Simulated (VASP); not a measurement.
The system is KAlMo2O8.

```
CELL_PARAMETERS angstrom
5.63790 0.00000 0.00000
-2.81895 4.88256 0.00000
0.00000 0.00000 7.31833
ATOMIC_POSITIONS crystal
Mo 0.33333 0.66667 0.77030
Mo 0.66667 0.33333 0.22970
K 0.00000 0.00000 0.50000
Al 0.00000 0.00000 0.00000
O 0.84293 0.15707 0.15432
O 0.31415 0.15707 0.15432
O 0.33333 0.66667 0.53106
O 0.66667 0.33333 0.46894
O 0.84293 0.68585 0.15432
O 0.68585 0.84293 0.84568
O 0.15707 0.31415 0.84568
O 0.15707 0.84293 0.84568
```

The cell is a database's computed one.

```yaml
Program: VASP 6.6.1
Task: single point
Functional: PBE
Potentials_or_basis: VASP PAW PBE potentials, release 64 (Mo_sv, K_sv, Al, O)
Cutoff: 520 eV
k_mesh: 6 × 6 × 4
Occupations: fermi-dirac, width 0.05 eV
Spin: no spin polarisation
```

On this cell: pressure -2.8 GPa; largest force 0.822 eV/Å; band gap on the k mesh 3.70 eV, direct.

The same run follows on a disturbed copy (atoms moved at random, drawn with an rms of 0.05 Å):

```
Mo K Al O
1.0
     5.63790    0.00000    0.00000
    -2.81895    4.88256    0.00000
     0.00000    0.00000    7.31833
Mo K Al O
2 1 1 8
Direct
  0.34025 0.66434 0.77414
  0.66388 0.33165 0.23178
  0.00495 0.01034 0.49391
  0.99426 0.99694 0.00272
  0.84135 0.15431 0.15427
  0.31207 0.15535 0.15189
  0.33579 0.67175 0.53600
  0.67365 0.33553 0.46415
  0.84407 0.67481 0.15099
  0.67520 0.84559 0.84486
  0.16270 0.32066 0.85096
  0.15771 0.84354 0.84750
```

**Question.** What does the disturbed cell give?

**Answer.** 

Forces in eV/Å, atoms in the order of the input:
```
Mo  -4.171  0.300 -0.962
Mo   0.338 -1.102 -2.082
K    0.031 -0.045  0.136
Al   0.525  0.077 -0.410
O   -0.744  0.235  0.367
O    0.673  0.428  0.653
O    0.265 -0.210  0.113
O   -0.157  0.026  1.263
O   -0.284  0.398  0.005
O    2.592  1.320  1.056
O    0.058 -0.812  0.148
O    0.873 -0.615 -0.287
```

Stress tensor (GPa, compression positive):
```
-1.14  2.53  1.31
 2.53  0.62 -0.28
 1.31 -0.28  1.55
```

A k mesh can miss the band edges.

Time and hardware: of two timed runs behind this (PBE single point; inputs of 12 atoms), the shorter took 7.8 min of wall time and the longer 22 min, on one MPI rank of Intel Xeon Platinum 8259CL (Skylake/Cascade Lake). Launch command: `mpirun -np 1 vasp_std > vasp.out`. The hosts were shared, so the times are rough.
